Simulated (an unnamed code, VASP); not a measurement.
**Cross-check of Al2O3 (glassy Al2O3) between VASP and the unnamed code**

Wanted: the spread between two codes on one cell, functional and k mesh. Of the first pair: The structure shown is the start of the unnamed-code relaxation below; VASP solves that cell, so the two are compared at the walk's first step.

Calculated with the unnamed code; plane waves, with VASP 6.6.1 beside it; PBE.

### 1. Starting point

The cell holds 180 atoms: 72 Al and 108 O. Its edges and angles: a = 12.596 Å, b = 12.596 Å, c = 12.596 Å, α = 90.0°, β = 90.0°, γ = 90.0°. As first built, before any earlier steps moved the atoms or strained the cell (in the runner's words): 180 atoms (72 Al, 108 O) placed at random at 3.05 g/cm^3, melted at 4500 K for 20 ps at fixed volume with the Morse and Coulomb pair potential with partial charges (Pedone, Malavasi, Menziani, Cormack and Segre, J. Phys. Chem. B 110, 11780 (2006)). Quenched from 4500 K to 300 K at 20 K/ps and fixed volume, held 5 ps. The density is a measured one. The cell carries charge +1.

### 2. The unnamed code: relaxation, PBE

The unnamed code runs on its PAW soft_1 files.

The two programs are compared at the cell with which this relaxation starts, whose forces are those of its first step.

Input file input.yaml:

```yaml
crystal:
  lattice:
    - [12.5958, 0.0, 0.0]
    - [0.0, 12.5958, 0.0]
    - [0.0, 0.0, 12.5958]
  atoms:
    - { symbol: Al, position: [0.10801, 0.34635, 0.83573] }
    - { symbol: Al, position: [0.62816, 0.67616, 0.24104] }
    - { symbol: Al, position: [0.86429, 0.35844, 0.75667] }
    - { symbol: Al, position: [0.92712, 0.41649, 0.98235] }
    - { symbol: Al, position: [0.47346, 0.65772, 0.40372] }
    - { symbol: Al, position: [0.23001, 0.57131, 0.77563] }
    - { symbol: Al, position: [0.95056, 0.80311, 0.67959] }
    - { symbol: Al, position: [0.31918, 0.53492, 0.01214] }
    - { symbol: Al, position: [0.53543, 0.66038, 0.95613] }
    - { symbol: Al, position: [0.81385, 0.53262, 0.3231] }
    - { symbol: Al, position: [0.22998, 0.12313, 0.81632] }
    - { symbol: Al, position: [0.31479, 0.92933, 0.12553] }
    - { symbol: Al, position: [0.00347, 0.14552, 0.72929] }
    - { symbol: Al, position: [0.14456, 0.92725, 0.95786] }
    - { symbol: Al, position: [0.43015, 0.24571, 0.78875] }
    - { symbol: Al, position: [0.11536, 0.41119, 0.488] }
    - { symbol: Al, position: [0.44852, 0.08394, 0.53317] }
    - { symbol: Al, position: [0.51461, 0.4092, 0.97067] }
    - { symbol: Al, position: [0.81358, 0.58311, 0.6847] }
    - { symbol: Al, position: [0.92987, 0.06153, 0.48561] }
    - { symbol: Al, position: [0.6786, 0.53615, 0.84857] }
    - { symbol: Al, position: [0.10768, 0.62782, 0.44144] }
    - { symbol: Al, position: [0.67446, 0.1822, 0.77466] }
    - { symbol: Al, position: [0.78556, 0.15805, 0.59396] }
    - { symbol: Al, position: [0.55445, 0.87045, 0.09424] }
    - { symbol: Al, position: [0.60009, 0.39475, 0.69498] }
    - { symbol: Al, position: [0.18384, 0.76087, 0.63495] }
    - { symbol: Al, position: [0.91403, 0.94387, 0.88339] }
    - { symbol: Al, position: [0.89099, 0.74519, 0.35888] }
    - { symbol: Al, position: [0.41426, 0.15177, 0.18967] }
[... 144 atom lines left out ...]
    - { symbol: O, position: [0.20548, 0.88636, 0.39795] }
    - { symbol: O, position: [0.8767, 0.72812, 0.22137] }
    - { symbol: O, position: [0.46275, 0.84446, 0.20212] }
    - { symbol: O, position: [0.01012, 0.09322, 0.14323] }
    - { symbol: O, position: [0.00769, 0.92539, 0.99326] }
    - { symbol: O, position: [0.06859, 0.8374, 0.60536] }
total_charge: 1
kpoints:
  mp_grid: { grid: [1, 1, 1] }
hamiltonian:
  xc: pbe
  pseudopotentials: { kind: paw, paw: { folder: soft_1 } }
scf:
  occupations: { method: fermi_dirac, width: 0.01 }
  lower_state_search: "off"
output:
  forces: true
magnetization:
  spin_polarized: true
  initial_magnetization: 1
relax:
  f_tol: 0.05
  max_steps: 90
```

Started as:

```sh
$ dft run input.yaml --threads 4 --pin off --max-ram 15872MiB --backend cpu --events-out ev --progress --plain --runs-dir out
```

Numbers of over 12 decimals in the logs are rounded to 6 here.

The log of the run:

```text
Engine: dft, aarch64-unknown-linux-gnu
Pseudopotentials: kind: paw
Pseudopotential: Al, paw, valence charge 3, recommended cutoff 420 eV (normal), soft_1/Al.paw
Pseudopotential: O, paw, valence charge 6, recommended cutoff 420 eV (normal), soft_1/O.paw
Functional definition: PBE
  parameter kappa = 0.804
  parameter beta = 0.066725
  exchange = pbe_x(kappa = kappa, mu = beta*pi^2/3)
  correlation = pbe_c(beta = beta)
Crystal: 180 atoms, lattice volume = 1998.376 Å³
Basis set: ecut = 420 eV, 39127 PW (Γ), exchange–correlation on 180×180×180 points (8 copies of the dense FFT grid, shifted against one another)
Bands: 612, of which v1, the nominal top of the filled ones, is band 432 counted from 1 (431 counted from 0)
Symmetry: 1 space group operations
Space group: P1 (ITA 1), of the structure as read, at distance tolerance 1.3e-4 Å
Magnetic group: BNS 1.1 (UNI 1), of the structure as read, at distance tolerance 1.3e-4 Å
k-points: 1
Non-local potential: Al, projectors of the file, l = 0: 2, l = 1: 2, l = 2: 1
Non-local potential: O, projectors of the file, l = 0: 2, l = 1: 2, l = 2: 1
PAW form: soft (Blöchl's): semilocal exchange-correlation on the pseudo side does not see the compensation charge
PAW one-centre angular grid: Al, 110 points (default); XC on 64 Gauss nodes
PAW one-centre angular grid: O, 110 points (default); XC on 64 Gauss nodes
Initial density: superposition of atomic densities (chi_scale 0.1, normalization cell, long waves kept (reshape's long-wave potential 0.07 eV rms))
Starting moments: Σ|m| = 1 μB on 180 of 180 sites
Initial wavefunctions: pseudopotential atomic-orbital guess
Functional: x = pbe(κ = 0.804, μ = 0.219515), c = pbe(β = 0.066725)
SCF iter   1: F=—  HF=-100328.399853 eV  |F-HF|=—  |Δ(HF+E_count)|=         —  Δρ=6.53e-2 (↑6.53e-2 ↓6.50e-2)  dr2=3.46e2  dr2_m=1.88e-1  M=1.000 μB ∫|m|=1.022 μB  β_m=1.00  ethr=3.10e-3  ⟨swp⟩=6.0  Hψ=5256  notcnv=0  defer=80
preconditioner: auto → Resta (q_TF=auto, 2.372 Å⁻¹)  ε∞=3.1  [insulator: Δε(μ)=0.049 eV  Ē_g=16.775 eV  σ=0.010 eV  W_gap=0.84  n_scr=460 (ndim 8)  ℏωp=24.4 eV  f_vac=0.004  D(μ)=14.74/eV (n_scr^D=56)  ε∞_Penn≈3.1]
spin=Collinear: Resta preconditioning applied to the charge; magnetization (m = ρ↑ − ρ↓) channel mixes plain (no charge-response kernel on spin).
SCF iter   2: F=—  HF=-100252.544125 eV  |F-HF|=—  |Δ(HF+E_count)|=         —  Δρ=2.94e-2 (↑2.82e-2 ↓2.94e-2)  dr2=7.85e1  dr2_m=1.79e-1  M=0.413 μB ∫|m|=0.580 μB  β_m=0.30  ethr=3.10e-3  ⟨swp⟩=2.0  Hψ=2286  notcnv=0  defer=346
Mixer restart at iter 2: flushing history
preconditioner: auto → Kerker (q_TF=auto, 2.372 Å⁻¹)  [metal: Δε(μ)=0.013 eV  Ē_g=16.018 eV  σ=0.010 eV  W_gap=0.31  n_scr=460 (ndim 8)  ℏωp=24.4 eV  f_vac=0.005  D(μ)=58.57/eV (n_scr^D=436)]
spin=Collinear: Kerker preconditioning applied to the charge; magnetization (m = ρ↑ − ρ↓) channel mixes plain (no charge-response kernel on spin).
SCF iter   3: F=—  HF=-100240.966110 eV  |F-HF|=—  |Δ(HF+E_count)|=    1.16e1  Δρ=2.04e-2 (↑1.96e-2 ↓2.04e-2)  dr2=3.53e1  dr2_m=1.49e-1  M=0.643 μB ∫|m|=0.776 μB  β_m=0.30  ethr=3.10e-3  ⟨swp⟩=3.0  Hψ=1754  notcnv=0  defer=346
SCF iter   4: F=—  HF=-100234.754058 eV  |F-HF|=—  |Δ(HF+E_count)|=    6.21e0  Δρ=1.61e-2 (↑1.19e-2 ↓1.61e-2)  dr2=1.24e1  dr2_m=4.58e-1  M=0.961 μB ∫|m|=1.094 μB  β_m=0.30  ethr=3.10e-3  ⟨swp⟩=2.0  Hψ=1548  notcnv=0  defer=346
SCF iter   5: F=—  HF=-100234.266924 eV  |F-HF|=—  |Δ(HF+E_count)|=   4.87e-1  Δρ=1.26e-2 (↑8.54e-3 ↓1.26e-2)  dr2=7.15e0  dr2_m=2.94e-1  M=0.998 μB ∫|m|=1.126 μB  β_m=0.30  ethr=1.44e-3  ⟨swp⟩=1.5  Hψ=1411  notcnv=0  defer=346
SCF iter   6: F=—  HF=-100234.063617 eV  |F-HF|=—  |Δ(HF+E_count)|=   2.03e-1  Δρ=7.34e-3 (↑5.70e-3 ↓7.34e-3)  dr2=3.00e0  dr2_m=8.85e-2  M=0.519 μB ∫|m|=0.661 μB  β_m=0.30  ethr=8.28e-4  ⟨swp⟩=2.0  Hψ=1265  notcnv=0  defer=346
SCF iter   7: F=—  HF=-100234.367980 eV  |F-HF|=—  |Δ(HF+E_count)|=   3.04e-1  Δρ=1.02e-2 (↑2.60e-3 ↓1.02e-2)  dr2=4.27e0  dr2_m=3.64e-1  M=0.944 μB ∫|m|=1.087 μB  β_m=0.30  ethr=3.48e-4  ⟨swp⟩=2.0  Hψ=1542  notcnv=0  defer=346
SCF iter   8: F=—  HF=-100234.293411 eV  |F-HF|=—  |Δ(HF+E_count)|=   7.46e-2  Δρ=7.46e-3 (↑2.33e-3 ↓7.46e-3)  dr2=2.83e0  dr2_m=1.74e-1  M=1.000 μB ∫|m|=1.117 μB  β_m=0.30  ethr=3.48e-4  ⟨swp⟩=1.5  Hψ=1144  notcnv=0  defer=346
SCF iter   9: F=—  HF=-100234.300591 eV  |F-HF|=—  |Δ(HF+E_count)|=   7.18e-3  Δρ=6.34e-3 (↑2.20e-3 ↓6.34e-3)  dr2=1.93e0  dr2_m=1.24e-1  M=0.540 μB ∫|m|=0.706 μB  β_m=0.30  ethr=3.28e-4  ⟨swp⟩=2.0  Hψ=1234  notcnv=0  defer=346
SCF iter  10: F=—  HF=-100234.298568 eV  |F-HF|=—  |Δ(HF+E_count)|=   2.02e-3  Δρ=4.88e-3 (↑1.65e-3 ↓4.88e-3)  dr2=1.13e0  dr2_m=7.58e-2  M=0.824 μB ∫|m|=0.941 μB  β_m=0.30  ethr=2.24e-4  ⟨swp⟩=1.0  Hψ=878  notcnv=0  defer=346
[...]
- { symbol: O, position: [0.447739, 0.532312, 0.962167] }
    - { symbol: O, position: [0.194324, 0.990277, 0.076747] }
    - { symbol: O, position: [0.662489, 0.859288, 0.757659] }
    - { symbol: O, position: [0.784526, 0.244139, 0.477750] }
    - { symbol: O, position: [0.907633, 0.283986, 0.041291] }
    - { symbol: O, position: [0.856574, 0.893859, 0.646670] }
    - { symbol: O, position: [0.308259, 0.170358, 0.090205] }
    - { symbol: O, position: [0.914526, 0.474635, 0.696004] }
    - { symbol: O, position: [0.434321, 0.299865, 0.926709] }
    - { symbol: O, position: [0.990920, 0.283259, 0.778762] }
    - { symbol: O, position: [0.194355, 0.792998, 0.934955] }
    - { symbol: O, position: [0.266643, 0.800949, 0.155897] }
    - { symbol: O, position: [0.988662, 0.390233, 0.431529] }
    - { symbol: O, position: [0.812135, 0.634779, 0.417498] }
    - { symbol: O, position: [0.871601, 0.514966, 0.066295] }
    - { symbol: O, position: [0.383687, 0.017115, 0.425203] }
    - { symbol: O, position: [0.122554, 0.466483, 0.184813] }
    - { symbol: O, position: [0.782781, 0.941775, 0.928189] }
    - { symbol: O, position: [0.360213, 0.670612, 0.315158] }
    - { symbol: O, position: [0.667717, 0.788001, 0.166043] }
    - { symbol: O, position: [0.608810, 0.701360, 0.381883] }
    - { symbol: O, position: [0.071094, 0.674443, 0.097312] }
    - { symbol: O, position: [0.201514, 0.246298, 0.891347] }
    - { symbol: O, position: [0.486200, 0.469028, 0.663494] }
[...]
- { symbol: O, position: [0.941371, 0.542138, 0.262438] }
    - { symbol: O, position: [0.494377, 0.754809, 0.651375] }
    - { symbol: O, position: [0.205162, 0.886585, 0.397242] }
    - { symbol: O, position: [0.877071, 0.728294, 0.221491] }
    - { symbol: O, position: [0.463066, 0.843852, 0.202803] }
    - { symbol: O, position: [0.010949, 0.093075, 0.142644] }
    - { symbol: O, position: [0.00766333, 0.924900, 0.992674] }
    - { symbol: O, position: [0.068936, 0.838235, 0.604599] }
```

Wall time 12 min (4 threads of Arm Neoverse V1, shared host); peak memory 5.5 GiB.

### 3. VASP: single point, PBE, start cell, pair 1

The same cell, functional, mesh and smearing now go to VASP, with its own data sets.

Lines of VASP's logs that name or quote its potential files are left out.

Input file INCAR:

```
SYSTEM = Al2O3
PREC = Accurate
ENCUT = 520
EDIFF = 1E-06
NELM = 200
ISMEAR = -1
SIGMA = 0.01
LREAL = Auto
ALGO = Normal
GGA = PE
NELECT = 863
NBANDS = 557
ISPIN = 2
MAGMOM = -0 -0 0 -0 0 -0 -0 -0 -0 0 -0 0 -0 -0 -0 -0 0 -0 0 -0 -0 0 0 -0 -0 0 -0 -0 -0 -0 -0 -0 0 -0 0 -0 -0 -0 0 -0 0 -0 0 -0 -0 -0 -0 -0 -0 0 -0 0 0 0 -0 -0 0 0 -0 0 -0 -0 -0 -0 -0 0 -0 -0 -0 -0 -0 -0 0 0 0 0.01 0 0 0.19 0 0 0.01 0 0 0 0 -0 0 0.01 0 0.01 0 0 0 0 0 0 0 0 -0 0 0 0 0 0 0 0 0.02 0 0 0 0 0.01 -0 0 0 0 0 -0 0 0 0 0 0 0 0 -0 0 0 0 0 0 0 0 0 0 0 0 0 0 0 0.01 0 0 0 0 0 0 0 -0 0 0 0 0 0.14 0 0.04 0.04 0 0.01 0.02 -0 0.01 0.01 0 0.01 0 0.06 0.11 0.01 0.02 0 0 0 0 0 0 0 0 0
LORBIT = 11
LWAVE = .FALSE.
LCHARG = .FALSE.
ISIF = 2
LASPH = .TRUE.
GGA_COMPAT = .FALSE.
```

Input file POSCAR:

```
Al2O3
1.0
   12.5958000000      0.0000000000      0.0000000000
    0.0000000000     12.5958000000      0.0000000000
    0.0000000000      0.0000000000     12.5958000000
Al O
72 108
Direct
    0.1080121945      0.3463535464      0.8357309579
    0.6281617682      0.6761618952      0.2410406643
    0.8642880960      0.3584369393      0.7566728592
    0.9271185633      0.4164880357      0.9823512599
    0.4734594071      0.6577192397      0.4037218755
    0.2300131790      0.5713094841      0.7756315597
    0.9505628860      0.8031089728      0.6795916099
    0.3191778212      0.5349164007      0.0121389670
    0.5354324457      0.6603788564      0.9561282332
    0.8138506486      0.5326219851      0.3230997634
    0.2299814224      0.1231283444      0.8163197256
    0.3147874688      0.9293335874      0.1255339081
    0.0034694104      0.1455167596      0.7292907160
    0.1445561219      0.9272535290      0.9578589689
    0.4301513203      0.2457088871      0.7887470427
    0.1153638514      0.4111926198      0.4880039378
    0.4485225234      0.0839406786      0.5331697868
    0.5146080440      0.4091998920      0.9706727639
    0.8135807174      0.5831070674      0.6846964861
    0.9298734499      0.0615284460      0.4856063132
    0.6785992156      0.5361469696      0.8485685705
    0.1076787501      0.6278203846      0.4414407977
    0.6744629162      0.1822035917      0.7746629829
    0.7855634418      0.1580526842      0.5939598914
    0.5544467203      0.8704488798      0.0942377618
    0.6000889185      0.3947506312      0.6949776910
    0.1838390575      0.7608726718      0.6349497452
    0.9140268979      0.9438701789      0.8833897013
    0.8909874720      0.7451928421      0.3588815319
    0.4142571333      0.1517728132      0.1896663967
[... 144 atom lines left out ...]
    0.2054811921      0.8863589450      0.3979501104
    0.8766969942      0.7281236603      0.2213674399
    0.4627494879      0.8444560885      0.2021229299
    0.0101224218      0.0932215500      0.1432302831
    0.0076930405      0.9253878277      0.9932596580
    0.0685863542      0.8373981803      0.6053605170
```

Input file KPOINTS:

```
Automatic mesh
0
Gamma
1 1 1
0 0 0
```

The projector-augmented-wave data sets are Al and O (PBE family, release 64).

Started as:

```sh
$ export OMP_NUM_THREADS=3
$ mpirun -np 1 vasp_gam
```

The log of the run:

```text
[banner, memory and clock lines left out]
running    1 mpi-ranks, on    1 nodes
[...]
Offloading initialized ...    1 GPUs detected
[...]
LDA part: xc-table for (Slater+PW92), standard interpolation
 POSCAR, INCAR and KPOINTS ok, starting setup
[...]
entering main loop
       N       E                     dE             d eps       ncg     rms          rms(c)
DAV:   1     0.733564574359E+04    0.73356E+04   -0.50458E+05  2260   0.152E+03
DAV:   2    -0.850902176305E+03   -0.81865E+04   -0.79048E+04  2742   0.363E+02
DAV:   3    -0.150049105970E+04   -0.64959E+03   -0.64435E+03  2616   0.107E+02
DAV:   4    -0.151245792096E+04   -0.11967E+02   -0.11916E+02  2616   0.160E+01
DAV:   5    -0.151268146681E+04   -0.22355E+00   -0.22320E+00  2600   0.211E+00BRMIX: very serious problems
 the old and the new charge density differ
 old charge density:   864.00000 new  863.00000
    0.815E+01
DAV:   6    -0.132657611099E+04    0.18611E+03   -0.80424E+02  2496   0.363E+01    0.296E+01
DAV:   7    -0.132645619190E+04    0.11992E+00   -0.32496E+01  2736   0.703E+00    0.168E+01
DAV:   8    -0.132630040470E+04    0.15579E+00   -0.17006E+01  3192   0.599E+00    0.106E+01
DAV:   9    -0.132602724965E+04    0.27316E+00   -0.94561E+00  3184   0.411E+00    0.105E+01
[...]
DAV:  36    -0.132574328655E+04    0.53232E-05   -0.63010E-05  2760   0.107E-02    0.327E-02
DAV:  37    -0.132574328687E+04   -0.32310E-06   -0.26859E-05  2536   0.586E-03    0.165E-02
DAV:  38    -0.132574328681E+04    0.63214E-07   -0.91011E-06  1888   0.389E-03
   1 F= -.13257433E+04 E0= -.13257347E+04  d E =-.170877E-01  mag=     0.9993
```

From OUTCAR (step 3):

```text
 magnetization (x)
# of ion       s       p       d       tot
------------------------------------------
    1       -0.000  -0.000   0.000  -0.000
    2       -0.000  -0.000   0.000  -0.000
    3       -0.000  -0.000   0.000  -0.000
    4       -0.000  -0.000   0.000  -0.000
    5       -0.000   0.000   0.000  -0.000
    6       -0.000  -0.000   0.000  -0.000
[...]
178       -0.000   0.000   0.000   0.000
  179       -0.000   0.003   0.000   0.003
  180       -0.000   0.001   0.000   0.001
--------------------------------------------------
tot          0.007   0.817   0.000   0.823
```

The run ends at a pressure of -0.11 GPa, with forces up to 0.66 eV/Å.

### 4. Side by side

Known differences besides the potentials themselves: VASP starts from the moments at which the unnamed code ended; the cutoff is 420 eV in the unnamed code and 520 eV in VASP (PREC = Accurate, projectors in real space). Total energies have different zeros and are not compared.

Forces on 10 of the 180 atoms, those with the largest forces and the largest differences (eV/Å; atoms numbered as in POSCAR):

| atom | unnamed code x, y, z | VASP x, y, z |
| --- | --- | --- |
| Al7 | 0.464, -0.436, -0.029 | 0.488, -0.438, -0.034 |
| Al14 | 0.006, -0.121, 0.056 | 0.021, -0.143, 0.065 |
| Al15 | 0.359, -0.208, 0.254 | 0.367, -0.222, 0.265 |
| Al20 | 0.089, 0.223, -0.093 | 0.070, 0.251, -0.099 |
| Al30 | 0.037, -0.187, -0.315 | 0.038, -0.188, -0.323 |
| Al37 | -0.058, 0.202, -0.311 | -0.063, 0.213, -0.311 |
| Al51 | 0.171, 0.053, -0.046 | 0.197, 0.059, -0.058 |
| Al63 | -0.152, 0.244, 0.168 | -0.154, 0.256, 0.170 |
| Al65 | -0.184, -0.190, 0.149 | -0.201, -0.188, 0.158 |
| Al70 | -0.605, 0.181, 0.023 | -0.625, 0.198, 0.019 |

The forces differ by 7.7 meV/Å r.m.s., which is 8.6 % of the r.m.s. force of 0.089 eV/Å (both taken over all components). Moments aren't recorded for both runs of this pair, so they may hold unlike magnetic states. The cell carries a charge of +1 e against a uniform background, so its pressure also hangs on how the neutralising background is counted, and in a defect's cell a gap may be the spacing between its levels.

### 5. The unnamed code: relaxation, PBE

This run makes the geometry at which the two programs are then compared.

The structure compared here is the end of the unnamed-code relaxation.

This is the run of step 2 again, met here at its other cell.

(Part 1 of 2 ends here.)

[Lines on the potential files, build, host, timing and source positions are cut from VASP's logs without a mark.]

[Logs are printed without paths, hosts, clocks, repeated set-up lines and the standing remarks that a program may print on its own settings, such as how far it seeks lower states.]

[Hosts, paths, dates, database ids (printed as entryN), source tags and the programs' standing remarks are cut or masked in the printed files.]

[VASP runs that did not converge can be left out without a line of their own.]
